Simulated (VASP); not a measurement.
# MgBr2 (P-3m1) in VASP: further runs

One crystal, MgBr2, is run at these levels: PBE, TPSSh+D4; tasks: single point.

Program: VASP 6.6.1. These are calculated values, not measurements. Logs are shortened: lines on timing, memory, paths and dates and some standing lists are left out, and cuts for length are marked.

### 1 Starting point

It takes space group P-3m1 (No. 164, trigonal). Conventional cell: a = 3.810 Å, b = 3.810 Å, c = 6.260 Å, α = 90.00°, β = 90.00°, γ = 120.00°. Around Br (site symmetry 3m) lie 3 Mg at 2.70 Å. Mg (site symmetry -3m) is surrounded by 6 Br at 2.70 Å.

### 2 Single point, PBE

Contents of INCAR:

```
ALGO     = Normal         # electronic algorithm
EDIFF    = 1E-6           # SCF threshold, eV
ENCUT    = 520            # plane-wave cutoff, eV
GGA      = PE             # functional
ISIF     = 2              # what is computed and relaxed
ISMEAR   = 0              # smearing method
LASPH    = T              # aspherical terms in the spheres
LCHARG   = T              # write CHGCAR
LELF     = T              # ELF
LREAL    = F              # projectors in reciprocal space
LVHAR    = T            
LWAVE    = F              # write WAVECAR
NELM     = 60             # most SCF steps
PREC     = Accurate       # precision mode
SIGMA    = 0.05           # smearing width, eV
```

Contents of KPOINTS:

```
k-points
0
Gamma
  8 8 5
```

Contents of POSCAR:

```
MgBr2
3.81
    1.000000000000      0.000000000000      0.000000000000
   -0.500000000000      0.866025403780      0.000000000000
    0.000000000000      0.000000000000      1.643044619423
Br Mg
2 1
Direct
    0.6666666667      0.3333333333      0.7500000000
    0.3333333333      0.6666666667      0.2500000000
    0.0000000000      0.0000000000      0.0000000000
```

Potentials or basis: VASP PAW PBE potentials, release 54 (Br, Mg).

Launch:

```bash
> cat potpaw_PBE.54/Br/POTCAR potpaw_PBE.54/Mg/POTCAR > POTCAR
> mpirun -np 1 vasp_std > vasp.out
```

OUTCAR:

```text
EDIFF = 1E-6
   ENCUT = 520
   GGA = PE
   ISIF = 2
   ISMEAR = 0
   LASPH = T
   LREAL = F
   NELM = 60
   PREC = Accurate

 ion  position               nearest neighbor table
   1  0.667  0.333  0.750-   3 2.70   3 2.70   3 2.70
   2  0.333  0.667  0.250-   3 2.70   3 2.70   3 2.70
   3  0.000  0.000  0.000-   1 2.70   2 2.70   2 2.70   1 2.70   1 2.70   2 2.70

  LATTYP: Found a hexagonal cell.
 ALAT       =     3.8100000000
 C/A-ratio  =     1.6430446194

  Lattice vectors:

 A1 = (   3.8100000000,   0.0000000000,   0.0000000000)
 A2 = (  -1.9050000000,   3.2995567884,   0.0000000000)
 A3 = (   0.0000000000,   0.0000000000,   6.2600000000)

Analysis of symmetry for initial positions (statically):
=====================================================================
 Subroutine PRICEL returns:
 Original cell was already a primitive cell.

 Routine SETGRP: Setting up the symmetry group for a
 hexagonal supercell.

 Subroutine GETGRP returns: Found 12 space group operations
 (whereof 12 operations were pure point group operations)
 out of a pool of 24 trial point group operations.

The static configuration has the point symmetry D_3d.

Analysis of symmetry for dynamics (positions and initial velocities):
=====================================================================
 Subroutine PRICEL returns:
 Original cell was already a primitive cell.

 Routine SETGRP: Setting up the symmetry group for a
 hexagonal supercell.

 Subroutine GETGRP returns: Found 12 space group operations
 (whereof 12 operations were pure point group operations)
 out of a pool of 24 trial point group operations.

The dynamic configuration has the point symmetry D_3d.

 Subroutine INISYM returns: Found 12 space group operations
 (whereof 12 operations are pure point group operations),
 and found     1 'primitive' translations

----------------------------------------------------------------------------------------

                                     Primitive cell

  volume of cell :      78.6964

  direct lattice vectors                    reciprocal lattice vectors
     3.810000000  0.000000000  0.000000000     0.262467192  0.151535504  0.000000000
    -1.905000000  3.299556788  0.000000000     0.000000000  0.303071007  0.000000000
     0.000000000  0.000000000  6.260000000     0.000000000  0.000000000  0.159744409

  length of vectors
     3.810000000  3.810000000  6.260000000     0.303071007  0.303071007  0.159744409

  position of ions in fractional coordinates (direct lattice)
     0.666666667  0.333333333  0.750000000
     0.333333333  0.666666667  0.250000000
     0.000000000  0.000000000  0.000000000

  ion indices of the primitive-cell ions
   primitive index   ion index
                 1           1
                 2           2
                 3           3

----------------------------------------------------------------------------------------

 KPOINTS: k-points

Automatic generation of k-mesh.
 Grid dimensions read from file:
 generate k-points for:    8    8    5

 Generating k-lattice:

  Cartesian coordinates                     Fractional coordinates (reciprocal lattice)
     0.032808399  0.018941938  0.000000000     0.125000000  0.000000000  0.000000000
     0.000000000  0.037883876  0.000000000     0.000000000  0.125000000  0.000000000
     0.000000000  0.000000000  0.031948882     0.000000000  0.000000000  0.200000000

  Length of vectors
     0.037883876  0.037883876  0.031948882

  Shift w.r.t. Gamma in fractional coordinates (k-lattice)
     0.000000000  0.000000000  0.000000000

 Subroutine IBZKPT returns following result:
 ===========================================

 Found     40 irreducible k-points:

 Following reciprocal coordinates:
            Coordinates               Weight
  0.000000  0.000000  0.000000      1.000000
  0.125000  0.000000  0.000000      6.000000
  0.250000  0.000000  0.000000      6.000000
  0.375000  0.000000  0.000000      6.000000
  0.500000  0.000000  0.000000      3.000000
  0.125000  0.125000  0.000000      6.000000
[... 16 lines left out ...]
 -0.125000  0.500000  0.200000     12.000000
  0.250000  0.250000  0.200000     12.000000
 [... further k-points ...]
   k-points           NKPTS =     40   k-points in BZ     NKDIM =     40   number of bands    NBANDS=     12
   number of dos      NEDOS =    301   number of ions     NIONS =      3
   total plane-waves  NPLWV =  37632
   dimension x,y,z NGX =    28 NGY =   28 NGZ =   48
   dimension x,y,z NGXF=    56 NGYF=   56 NGZF=   96
   ions per type =               2   1
   NGX,Y,Z   is equivalent  to a cutoff of  12.22, 12.22, 12.75 a.u.
   NGXF,Y,Z  is equivalent  to a cutoff of  24.44, 24.44, 25.49 a.u.
 SYSTEM =  unknown system
   PREC   = accura    normal or accurate (medium, high low for compatibility)
   ISTART =      0    job   : 0-new  1-cont  2-samecut
   ICHARG =      2    charge: 1-file 2-atom 10-const
   ISPIN  =      1    spin polarized calculation?
   LNONCOLLINEAR =      F non collinear calculations
   LSORBIT =      F    spin-orbit coupling
   LASPH  =      T    aspherical Exc in radial PAW
   ENCUT  =  520.0 eV  38.22 Ry    6.18 a.u.   7.08  7.08 11.64*2*pi/ulx,y,z
   NELM   =     60;   NELMIN=  2; NELMDL= -5     # of ELM steps
   EDIFF  = 0.1E-05   stopping-criterion for ELM
   LREAL  =      F    real-space projection
   EDIFFG = 0.1E-04   stopping-criterion for IOM
   NSW    =      0    number of steps for IOM
   IBRION =     -1    ionic relax: 0-MD 1-quasi-New 2-CG
   NFREE  =      0    steps in history (QN), initial steepest desc. (CG)
   ISIF   =      2    stress and relaxation
   ISYM   =      2    0-nonsym 1-usesym 2-fastsym
   POTIM  = 0.5000    time-step for ionic-motion
   TEBEG  =    0.0;   TEEND  =   0.0 temperature during run
   PSTRESS=    0.0 pullay stress
   NELECT =      16.0000    total number of electrons
   NUPDOWN=      -1.0000    fix difference up-down
   EMIN   =  10.00;   EMAX   =-10.00  energy-range for DOS
   EFERMI =   0.00;   METHOD = LEGACY
   ISMEAR =     0;   SIGMA  =   0.05  broadening in eV -4-tet -1-fermi 0-gaus
   EFERMI_NEDOS =   21; number of points for ismear=-14 and -15
   IALGO  =     38    algorithm
   IMIX   =      4    mixing-type and parameters
     AMIX     =   0.40;   BMIX     =  1.00
     AMIX_MAG =   1.60;   BMIX_MAG =  1.00
  volume/ion in A,a.u.               =      26.23       177.02
  Fermi-wavevector in a.u.,A,eV,Ry     =   0.962638  1.819123 12.608148  0.926673
  Thomas-Fermi vector in A             =   2.092115
   LORBIT       =      0    0 simple, 1 ext, 2 COOP (PROOUT), +10 PAW based schemes
   GGA     = PE    functional components
   LHFCALC =     F    Hartree Fock is set to
   AEXX    =    0.0000 exact exchange contribution
   IVDW    =     0    specifies the selected vdW correction
   LEPSILON=     F    determine dielectric tensor
   LRPA    =     F    only Hartree local field effects (RPA)
 non-spin polarized calculation
 Gauss-broadening in eV      SIGMA  =   0.05
  energy-cutoff  :      520.00
  volume of cell :       78.70
 maximum number of plane-waves:      2140
   NGX = 15   NGY = 15   NGZ = 23

 number of electron      16.0000005 magnetization

 Free energy of the ion-electron system (eV)
  ---------------------------------------------------
  ext. energy  EPLUGINS =         0.00000000
  ---------------------------------------------------
  free energy    TOTEN  =        -9.24540598 eV

  energy without entropy =       -9.24540598  energy(sigma->0) =       -9.24540598

 E-fermi :   0.5885     XC(G=0):  -8.4839

 val. band max:        0.3605501214   @ k =   0.0000   0.0000   0.0000
 cond. band min:       4.6206263270   @ k =   0.0000   0.0000   0.0000
 fundamental gap:      4.2600762056
 Fermi energy:         0.5885284146

 k-point     1 :       0.0000    0.0000    0.0000
  band No.  band energies     occupation
      1     -13.4588      2.00000
      2     -12.8198      2.00000
      3      -3.1545      2.00000
      4      -0.0785      2.00000
      5      -0.0785      2.00000
      6       0.3075      2.00000
      7       0.3075      2.00000
      8       0.3606      2.00000
      9       4.6206      0.00000
     10       6.3794      0.00000
     11       9.3699      0.00000
     12       9.3699      0.00000

 k-point     2 :       0.1250    0.0000    0.0000
  band No.  band energies     occupation
      1     -13.3832      2.00000
      2     -12.7829      2.00000
      3      -3.0298      2.00000
      4      -0.6221      2.00000
      5      -0.2342      2.00000
      6      -0.2307      2.00000
      7       0.2681      2.00000
      8       0.3034      2.00000
      9       5.2749      0.00000
     10       6.9818      0.00000
     11       8.5175      0.00000
     12       9.5861      0.00000

 k-point     3 :       0.2500    0.0000    0.0000
  band No.  band energies     occupation
      1     -13.1843      2.00000
      2     -12.6986      2.00000
      3      -2.7207      2.00000
      4      -1.6740      2.00000
      5      -1.1282      2.00000
      6      -0.5403      2.00000
      7       0.1073      2.00000
      8       0.1332      2.00000
      9       6.2027      0.00000
     10       7.1161      0.00000
     11       8.2301      0.00000
     12       9.1873      0.00000
[... 286 lines left out ...]
 k-point    23 :      -0.1250    0.5000    0.2000
  band No.  band energies     occupation
      1     -12.8101      2.00000
      2     -12.6411      2.00000
      3      -2.9883      2.00000
      4      -2.2924      2.00000
      5      -1.4485      2.00000
      6      -0.9374      2.00000
      7      -0.6168      2.00000
      8      -0.2287      2.00000
      9       5.9090      0.00000
     10       7.3759      0.00000
     11       8.1483      0.00000
     12       8.8519      0.00000

 k-point    24 :       0.2500    0.2500    0.2000
  band No.  band energies     occupation
      1     -12.8161      2.00000
      2     -12.6365      2.00000
      3      -2.7185      2.00000
      4      -2.2392      2.00000
      5      -1.6016      2.00000
      6      -1.1230      2.00000
      7      -0.8412      2.00000
      8      -0.2291      2.00000
      9       6.3505      0.00000
     10       7.7826      0.00000
     11       8.4918      0.00000
     12       9.2693      0.00000

 [... further k-points ...]

------------------------ aborting loop because EDIFF is reached ----------------------------------------

  FORCE on cell =-STRESS in cart. coord.  units (eV):
  Direction    XX          YY          ZZ          XY          YZ          ZX
  --------------------------------------------------------------------------------------
  -------------------------------------------------------------------------------------
  Total        0.5065046      0.5065046     -0.0163093      0.0000000      0.0000000      0.0000000
  in kB       10.3119089     10.3119089     -0.3320399      0.0000000      0.0000000      0.0000000
  external PRESSURE =       6.7639259 kB  Pullay stress =       0.0000000 kB

 VOLUME and BASIS-vectors are now :
 -----------------------------------------------------------------------------
  energy-cutoff  :      520.00
  volume of cell :       78.70
      direct lattice vectors                 reciprocal lattice vectors
     3.810000000  0.000000000  0.000000000     0.262467192  0.151535504  0.000000000
    -1.905000000  3.299556788  0.000000000     0.000000000  0.303071007  0.000000000
     0.000000000  0.000000000  6.260000000     0.000000000  0.000000000  0.159744409

 POSITION                                       TOTAL-FORCE (eV/Angst)
 -----------------------------------------------------------------------------------
      1.90500      1.09985      4.69500         0.000000      0.000000      0.360572
     -0.00000      2.19970      1.56500        -0.000000      0.000000     -0.360572
      0.00000      0.00000      0.00000         0.000000      0.000000      0.000000
 -----------------------------------------------------------------------------------
    total drift:                                0.000000     -0.000000     -0.000000

  FREE ENERGIE OF THE ION-ELECTRON SYSTEM (eV)
  ---------------------------------------------------
  free  energy   TOTEN  =        -9.2454059826 eV

  energy  without entropy=       -9.2454059826  energy(sigma->0) =       -9.24540598
```

It took 38 s on 1 thread of AMD EPYC 7R43 (Zen 3), shared host; peak memory 0.17 GiB.

What came out:

- Free energy: -9.2454 eV
- Pressure: 0.7 GPa
- Largest force: 0.361 eV/Å
- Band gap on the k mesh: 4.26 eV, direct

Forces in eV/Å, atoms in the order of the input:
```
Br   0.000  0.000  0.361
Br   0.000  0.000 -0.361
Mg   0.000  0.000  0.000
```

Caveat: an odd mesh through Γ misses points on the zone boundary, where band edges often lie; the cell's inner coordinates are idealised or old, which leaves forces on the atoms; this functional lacks dispersion, which binds the layers, so the pressure and a relaxed spacing across them are unreliable.

### 3 Single point, PBE

Contents of run.py:

```python
from ase.calculators.vasp import Vasp
from ase.dft.bandgap import bandgap
from ase.spacegroup import crystal

atoms = crystal(
    ['Br', 'Mg'],
    basis=[[0.6666666667, 0.3333333333, 0.75], [0.0, 0.0, 0.0]],
    spacegroup=164,
    setting=1,
    cellpar=[3.81, 3.81, 6.26, 90.0, 90.0, 120.0],
    primitive_cell=True,
)
calc = Vasp(
    directory='calc',
    xc='pbe',
    pp='PBE',
    setups='recommended',
    pp_version='54',
    prec='Accurate',
    encut=520,
    ediff=1e-06,
    ismear=0,
    sigma=0.05,
    lreal=False,
    lasph=True,
    nelm=80,
    algo='Fast',
    isif=2,
    lwave=False,
    lcharg=False,
    kpts=[8, 8, 5],
    gamma=True,
    nbands=15,
)
atoms.calc = calc

print('energy (eV):', atoms.get_potential_energy())
print('free energy (eV):', atoms.get_potential_energy(force_consistent=True))
print('forces (eV/A):')
print(atoms.get_forces())
print('stress (eV/A^3, Voigt):', atoms.get_stress())
print('Fermi level (eV):', calc.get_fermi_level())
gap, top, bottom = bandgap(calc)
print('band gap (eV):', gap, 'from (spin, k, band)', top, 'to', bottom)
```

Potentials or basis: VASP PAW PBE potentials, release 54 (Br, Mg).

Launch:

```bash
> python run.py
```

Run time: 55 s. Hardware: 1 thread of AMD EPYC 7R43 (Zen 3), shared host; peak memory 0.18 GiB.

Results (log left out):

* Free energy: -9.2454 eV
* Pressure: 0.7 GPa
* Largest force: 0.361 eV/Å
* Band gap on the k mesh: 4.26 eV, direct

Forces on the atoms (eV/Å):
```
Br   0.000  0.000  0.361
Br   0.000  0.000 -0.361
Mg   0.000  0.000  0.000
```

Stress tensor (GPa, compression positive):
```
 1.04  0.00  0.00
 0.00  1.04  0.00
 0.00  0.00 -0.03
```

Levels at points of the mesh, in eV from the valence-band top:
```tsv
k point	band 5	band 6	band 7	band 8	band 9	band 10	band 11	band 12
(0.00, 0.00, 0.00)	-0.44	-0.05	-0.05	0.00	4.26	6.02	9.01	9.01
(0.50, 0.00, 0.00)	-1.83	-1.25	-0.89	-0.44	5.41	6.60	6.88	8.94
```

Caveat: an odd mesh through Γ misses points on the zone boundary, where band edges often lie; the cell's inner coordinates are idealised or old, which leaves forces on the atoms; this functional lacks dispersion, which binds the layers, so the pressure and a relaxed spacing across them are unreliable.

### 4 Single point, TPSSh+D4

POSCAR is that of step 2.

Contents of INCAR.step1:

```
SYSTEM = MgBr2
PREC = Accurate
ENCUT = 550
EDIFF = 1E-5
ISMEAR = 0
SIGMA = 0.05
LREAL = On
LASPH = .True.
NELM = 100
ALGO = Normal
ISIF = 2
LWAVE = .True.
LCHARG = .False.
NBANDS = 15
GGA = PE
```

Contents of INCAR.step2:

```
SYSTEM = MgBr2
PREC = Accurate
ENCUT = 550
EDIFF = 1E-6
ISMEAR = 0
SIGMA = 0.05
LREAL = On
LASPH = .True.
NELM = 100
ALGO = Conjugate
ISIF = 2
LWAVE = .False.
LCHARG = .False.
METAGGA = TPSS
LHFCALC = .True.
AEXX = 0.1
LMIXTAU = .True.
PRECFOCK = Fast
IVDW = 13
VDW_S6 = 1.0
VDW_S8 = 1.8589775
VDW_A1 = 0.44286966
VDW_A2 = 4.60230534
NBANDS = 15
ISTART = 1
```

Contents of KPOINTS:

```
Automatic mesh
0
Gamma
  4 4 3
  0 0 0
```

Potentials or basis: VASP PAW PBE potentials, release 64 (Br_GW, Mg_GW).

Launch:

```bash
> cat potpaw_PBE.64/Br_GW/POTCAR potpaw_PBE.64/Mg_GW/POTCAR > POTCAR
> cp INCAR.step1 INCAR
> mpirun -np 1 vasp_std > vasp.out
> cp INCAR.step2 INCAR
> mpirun -np 1 vasp_std > vasp.out
```

Run time: 8.7 min. Hardware: 1 thread of AMD EPYC 7R43 (Zen 3), shared host; peak memory 0.2 GiB.

The run converged, but some of its settings lie outside the range that counts as converged, so its numbers aren't taken as properties of the crystal.

Results:

| Item | Value |
| --- | --- |
| Free energy | -30.2803 eV |
| Pressure | -1.4 GPa |
| Largest force | 0.861 eV/Å |
| Band gap on the k mesh | 5.35 eV, direct |
| Dispersion energy per atom | -0.299 eV |

Caveat: the k mesh is coarse (spacing up to 0.48 Å⁻¹), so the values aren't converged, least of all with exact exchange; the PAW data sets were made with another functional, which shifts forces and pressure a little; the cell's inner coordinates are idealised or old, which leaves forces on the atoms.
